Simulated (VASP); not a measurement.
# PtPb (P6_3/mmc) in VASP: single point with r2SCAN

Aim: the single point of PtPb with r2SCAN.

Everything below comes from runs of VASP 6.6.1. Logs are shortened: lines on timing, memory, paths and dates and some standing lists are left out, and cuts for length are marked.

### 1 The cell of the first run

It takes space group P6_3/mmc (No. 194, hexagonal). Conventional cell: a = 4.327 Å, b = 4.327 Å, c = 5.525 Å, α = 90.00°, β = 90.00°, γ = 120.00°. Pt (site symmetry -3m) has 2 Pt at 2.76 Å and 6 Pb at 2.85 Å within 3.6 Å. Pb (site symmetry -6m2) has 6 Pt at 2.85 Å and 6 Pb at 3.72 Å within 3.8 Å.

### 2 Single point, r2SCAN

File POSCAR:

```
PtPb
1.0
    4.3270824660      0.0000000000      0.0000000000
   -2.1635412330      3.7473633398      0.0000000000
    0.0000000000      0.0000000000      5.5247876500
Pt Pb
2 2
Direct
    0.0000000000      0.0000000000      0.5000000000
    0.0000000000      0.0000000000      0.0000000000
    0.3333333333      0.6666666667      0.2500000000
    0.6666666667      0.3333333333      0.7500000000
```

File INCAR.step1:

```
PREC     = Accurate       # precision mode
ENCUT    = 520            # plane-wave cutoff, eV
ISMEAR   = -1             # smearing method
SIGMA    = 0.05           # smearing width, eV
LREAL    = F              # projectors in reciprocal space
LASPH    = T              # aspherical terms in the spheres
NELM     = 100            # most SCF steps
NBANDS   = 32             # bands
GGA      = PE             # functional
ALGO     = Normal         # electronic algorithm
EDIFF    = 1E-4           # SCF threshold, eV
LWAVE    = T              # write WAVECAR
LCHARG   = F              # write CHGCAR
```

File INCAR.step2:

```
PREC     = Accurate       # precision mode
ENCUT    = 520            # plane-wave cutoff, eV
EDIFF    = 1E-7           # SCF threshold, eV
ISMEAR   = -1             # smearing method
SIGMA    = 0.05           # smearing width, eV
LREAL    = F              # projectors in reciprocal space
LASPH    = T              # aspherical terms in the spheres
NELM     = 100            # most SCF steps
ALGO     = Normal         # electronic algorithm
ISIF     = 2              # what is computed and relaxed
LWAVE    = F              # write WAVECAR
LCHARG   = T              # write CHGCAR
METAGGA  = R2SCAN         # meta-GGA
LMIXTAU  = T            
LELF     = T              # ELF
LVHAR    = T            
NBANDS   = 32             # bands
ISTART   = 1
```

File KPOINTS:

```
regular mesh
0
Gamma
  9 9 6
```

Potentials or basis: VASP PAW PBE potentials, release 64 (Pt, Pb_d).

Run with:

```sh
cat potpaw_PBE.64/Pt/POTCAR potpaw_PBE.64/Pb_d/POTCAR > POTCAR
cp INCAR.step1 INCAR
mpirun -np 1 vasp_std > vasp.out
cp INCAR.step2 INCAR
mpirun -np 1 vasp_std > vasp.out
```

OUTCAR:

```text
PREC = Accurate
   ENCUT = 520
   EDIFF = 1E-7
   ISMEAR = -1
   LREAL = F
   LASPH = T
   NELM = 100
   ISIF = 2
   METAGGA = R2SCAN
   ISTART = 1

 ion  position               nearest neighbor table
   1  0.000  0.000  0.500-   2 2.76   2 2.76   4 2.85   3 2.85   3 2.85   4 2.85   4 2.85   3 2.85

   2  0.000  0.000  0.000-   1 2.76   1 2.76   4 2.85   3 2.85   3 2.85   4 2.85   4 2.85   3 2.85

   3  0.333  0.667  0.250-   1 2.85   2 2.85   1 2.85   2 2.85   1 2.85   2 2.85   4 3.72   4 3.72
                             4 3.72   4 3.72   4 3.72   4 3.72
   4  0.667  0.333  0.750-   1 2.85   2 2.85   1 2.85   2 2.85   1 2.85   2 2.85   3 3.72   3 3.72
                             3 3.72   3 3.72   3 3.72   3 3.72

  LATTYP: Found a hexagonal cell.
 ALAT       =     4.3270824660
 C/A-ratio  =     1.2767927798

  Lattice vectors:

 A1 = (   4.3270824660,   0.0000000000,   0.0000000000)
 A2 = (  -2.1635412330,   3.7473633398,   0.0000000000)
 A3 = (   0.0000000000,   0.0000000000,   5.5247876500)

Analysis of symmetry for initial positions (statically):
=====================================================================
 Subroutine PRICEL returns:
 Original cell was already a primitive cell.

 Routine SETGRP: Setting up the symmetry group for a
 hexagonal supercell.

 Subroutine GETGRP returns: Found 24 space group operations
 (whereof 12 operations were pure point group operations)
 out of a pool of 24 trial point group operations.

The static configuration has the point symmetry D_3d.
 The point group associated with its full space group is D_6h.

Analysis of symmetry for dynamics (positions and initial velocities):
=====================================================================
 Subroutine PRICEL returns:
 Original cell was already a primitive cell.

 Routine SETGRP: Setting up the symmetry group for a
 hexagonal supercell.

 Subroutine GETGRP returns: Found 24 space group operations
 (whereof 12 operations were pure point group operations)
 out of a pool of 24 trial point group operations.

The dynamic configuration has the point symmetry D_3d.
 The point group associated with its full space group is D_6h.

 Subroutine INISYM returns: Found 24 space group operations
 (whereof 12 operations are pure point group operations),
 and found     1 'primitive' translations

----------------------------------------------------------------------------------------

                                     Primitive cell

  volume of cell :      89.5853

  direct lattice vectors                    reciprocal lattice vectors
     4.327082466  0.000000000  0.000000000     0.231102598  0.133427147  0.000000000
    -2.163541233  3.747363340  0.000000000     0.000000000  0.266854294  0.000000000
     0.000000000  0.000000000  5.524787650     0.000000000  0.000000000  0.181002432

  length of vectors
     4.327082466  4.327082466  5.524787650     0.266854294  0.266854294  0.181002432

  position of ions in fractional coordinates (direct lattice)
     0.000000000  0.000000000  0.500000000
     0.000000000  0.000000000  0.000000000
     0.333333333  0.666666667  0.250000000
     0.666666667  0.333333333  0.750000000

  ion indices of the primitive-cell ions
   primitive index   ion index
                 1           1
                 2           2
                 3           3
                 4           4

----------------------------------------------------------------------------------------

 KPOINTS: regular mesh

Automatic generation of k-mesh.
 Grid dimensions read from file:
 generate k-points for:    9    9    6

 Generating k-lattice:

  Cartesian coordinates                     Fractional coordinates (reciprocal lattice)
     0.025678066  0.014825239  0.000000000     0.111111111  0.000000000  0.000000000
     0.000000000  0.029650477  0.000000000     0.000000000  0.111111111  0.000000000
     0.000000000  0.000000000  0.030167072     0.000000000  0.000000000  0.166666667

  Length of vectors
     0.029650477  0.029650477  0.030167072

  Shift w.r.t. Gamma in fractional coordinates (k-lattice)
     0.000000000  0.000000000  0.000000000

 Subroutine IBZKPT returns following result:
 ===========================================

 Found     48 irreducible k-points:

 Following reciprocal coordinates:
            Coordinates               Weight
  0.000000  0.000000  0.000000      1.000000
  0.111111 -0.000000  0.000000      6.000000
  0.222222  0.000000  0.000000      6.000000
  0.333333 -0.000000  0.000000      6.000000
  0.444444  0.000000  0.000000      6.000000
  0.111111  0.111111  0.000000      6.000000
[... 16 lines left out ...]
  0.333333  0.222222  0.166667     24.000000
  0.333333  0.333333  0.166667      4.000000
 [... further k-points ...]
   k-points           NKPTS =     48   k-points in BZ     NKDIM =     48   number of bands    NBANDS=     32
   number of dos      NEDOS =    301   number of ions     NIONS =      4
   total plane-waves  NPLWV =  43008
   dimension x,y,z NGX =    32 NGY =   32 NGZ =   42
   dimension x,y,z NGXF=    64 NGYF=   64 NGZF=   84
   ions per type =               2   2
   NGX,Y,Z   is equivalent  to a cutoff of  12.29, 12.29, 12.64 a.u.
   NGXF,Y,Z  is equivalent  to a cutoff of  24.59, 24.59, 25.28 a.u.
 SYSTEM =  unknown system
   PREC   = accura    normal or accurate (medium, high low for compatibility)
   ISTART =      1    job   : 0-new  1-cont  2-samecut
   ICHARG =      0    charge: 1-file 2-atom 10-const
   ISPIN  =      1    spin polarized calculation?
   LNONCOLLINEAR =      F non collinear calculations
   LSORBIT =      F    spin-orbit coupling
   LASPH  =      T    aspherical Exc in radial PAW
   ENCUT  =  520.0 eV  38.22 Ry    6.18 a.u.   8.05  8.05 10.27*2*pi/ulx,y,z
   NELM   =    100;   NELMIN=  2; NELMDL=  0     # of ELM steps
   EDIFF  = 0.1E-06   stopping-criterion for ELM
   LREAL  =      F    real-space projection
   EDIFFG = 0.1E-05   stopping-criterion for IOM
   NSW    =      0    number of steps for IOM
   IBRION =     -1    ionic relax: 0-MD 1-quasi-New 2-CG
   NFREE  =      0    steps in history (QN), initial steepest desc. (CG)
   ISIF   =      2    stress and relaxation
   ISYM   =      2    0-nonsym 1-usesym 2-fastsym
   POTIM  = 0.5000    time-step for ionic-motion
   TEBEG  =    0.0;   TEEND  =   0.0 temperature during run
   PSTRESS=    0.0 pullay stress
   NELECT =      48.0000    total number of electrons
   NUPDOWN=      -1.0000    fix difference up-down
   EMIN   =  10.00;   EMAX   =-10.00  energy-range for DOS
   EFERMI =   0.00;   METHOD = LEGACY
   ISMEAR =    -1;   SIGMA  =   0.05  broadening in eV -4-tet -1-fermi 0-gaus
   EFERMI_NEDOS =   21; number of points for ismear=-14 and -15
   IALGO  =     38    algorithm
   IMIX   =      4    mixing-type and parameters
     AMIX     =   0.40;   BMIX     =  1.00
     AMIX_MAG =   1.60;   BMIX_MAG =  1.00
  volume/ion in A,a.u.               =      22.40       151.14
  Fermi-wavevector in a.u.,A,eV,Ry     =   1.329668  2.512707 24.055314  1.768016
  Thomas-Fermi vector in A             =   2.458813
   LORBIT       =      0    0 simple, 1 ext, 2 COOP (PROOUT), +10 PAW based schemes
   METAGGA = R2SCAN    functional components
   LHFCALC =     F    Hartree Fock is set to
   AEXX    =    0.0000 exact exchange contribution
   IVDW    =     0    specifies the selected vdW correction
   LEPSILON=     F    determine dielectric tensor
   LRPA    =     F    only Hartree local field effects (RPA)
 non-spin polarized calculation
  energy-cutoff  :      520.00
  volume of cell :       89.59
 maximum number of plane-waves:      2430
   NGX = 17   NGY = 17   NGZ = 21

 number of electron      48.0000002 magnetization

 Free energy of the ion-electron system (eV)
  ---------------------------------------------------
  ext. energy  EPLUGINS =         0.00000000
  ---------------------------------------------------
  free energy    TOTEN  =      -216.77422884 eV

  energy without entropy =     -216.75701234  energy(sigma->0) =     -216.76562059

 E-fermi :   8.2995     XC(G=0): -12.1509

 val. band max:        8.2733483113   @ k =   0.0000   0.0000   0.3333
 cond. band min:       8.3061502605   @ k =   0.2222   0.0000   0.5000
 fundamental gap:      0.0328019491
 Fermi energy:         8.2995111311

 k-point     1 :       0.0000    0.0000    0.0000
  band No.  band energies     occupation
      1      -9.2466      2.00000
      2      -9.2466      2.00000
      3      -9.1608      2.00000
      4      -9.1344      2.00000
      5      -9.1344      2.00000
      6      -9.1073      2.00000
[... 24 lines left out ...]
     31      15.6813      0.00000
     32      15.6813      0.00000

 k-point     2 :       0.1111   -0.0000    0.0000
  band No.  band energies     occupation
      1      -9.2449      2.00000
      2      -9.2382      2.00000
      3      -9.1682      2.00000
      4      -9.1288      2.00000
      5      -9.1277      2.00000
      6      -9.1184      2.00000
[... 24 lines left out ...]
     31      15.6370      0.00000
     32      15.8624      0.00000

 k-point     3 :       0.2222    0.0000    0.0000
  band No.  band energies     occupation
      1      -9.2406      2.00000
      2      -9.2231      2.00000
      3      -9.1788      2.00000
      4      -9.1432      2.00000
      5      -9.1106      2.00000
      6      -9.0978      2.00000
[... 24 lines left out ...]
     31      14.9583      0.00000
     32      16.2779      0.00000

 k-point     4 :       0.3333   -0.0000    0.0000
  band No.  band energies     occupation
      1      -9.2357      2.00000
      2      -9.2259      2.00000
      3      -9.1980      2.00000
      4      -9.1348      2.00000
      5      -9.1063      2.00000
      6      -9.0910      2.00000
[... 654 lines left out ...]
     31      16.3066      0.00000
     32      17.2038      0.00000

 k-point    23 :       0.3333    0.2222    0.1667
  band No.  band energies     occupation
      1      -9.2734      2.00000
      2      -9.1845      2.00000
      3      -9.1750      2.00000
      4      -9.1523      2.00000
      5      -9.1211      2.00000
      6      -9.1017      2.00000
[... 24 lines left out ...]
     31      17.2989      0.00000
     32      17.5419      0.00000

 k-point    24 :       0.3333    0.3333    0.1667
  band No.  band energies     occupation
      1      -9.2818      2.00000
      2      -9.1728      2.00000
      3      -9.1728      2.00000
      4      -9.1368      2.00000
      5      -9.1256      2.00000
      6      -9.1256      2.00000
[... 24 lines left out ...]
     31      17.9795      0.00000
     32      17.9795      0.00000

 [... further k-points ...]
[... 5 lines left out ...]
  --------------------------------------------------------------------------------------
  -------------------------------------------------------------------------------------
  Total       -0.0802915     -0.0802915     -0.0618535      0.0000000      0.0000000      0.0000000
  in kB       -1.4359648     -1.4359648     -1.1062121      0.0000000      0.0000000      0.0000000
  external PRESSURE =      -1.3260472 kB  Pullay stress =       0.0000000 kB

 VOLUME and BASIS-vectors are now :
 -----------------------------------------------------------------------------
  energy-cutoff  :      520.00
  volume of cell :       89.59
      direct lattice vectors                 reciprocal lattice vectors
     4.327082466  0.000000000  0.000000000     0.231102598  0.133427147  0.000000000
    -2.163541233  3.747363340  0.000000000     0.000000000  0.266854294  0.000000000
     0.000000000  0.000000000  5.524787650     0.000000000  0.000000000  0.181002432

 POSITION                                       TOTAL-FORCE (eV/Angst)
 -----------------------------------------------------------------------------------
      0.00000      0.00000      2.76239        -0.000000      0.000000     -0.000000
      0.00000      0.00000      0.00000        -0.000000      0.000000     -0.000000
     -0.00000      2.49824      1.38120         0.000000      0.000000      0.000000
      2.16354      1.24912      4.14359        -0.000000      0.000000     -0.000000
 -----------------------------------------------------------------------------------
    total drift:                                0.000000     -0.000000      0.000000

  FREE ENERGIE OF THE ION-ELECTRON SYSTEM (eV)
  ---------------------------------------------------
  free  energy   TOTEN  =      -216.7742288428 eV

  energy  without entropy=     -216.7570123378  energy(sigma->0) =     -216.76562059
```

It took 4.8 min on 1 thread of AMD EPYC 9R45 (Zen 5), shared host; peak memory 0.26 GiB.

Results:

```yaml
Free_energy: -216.7742 eV
Pressure: -0.1 GPa
Band_gap_on_the_k_mesh: zero (band 24 reaches 10.69 eV, above the bottom of band 25 at 7.38 eV)
```

Caveat: the PAW data sets were made with another functional, which shifts forces and pressure a little; spin-orbit coupling is left out, which moves the levels of the heavy elements.
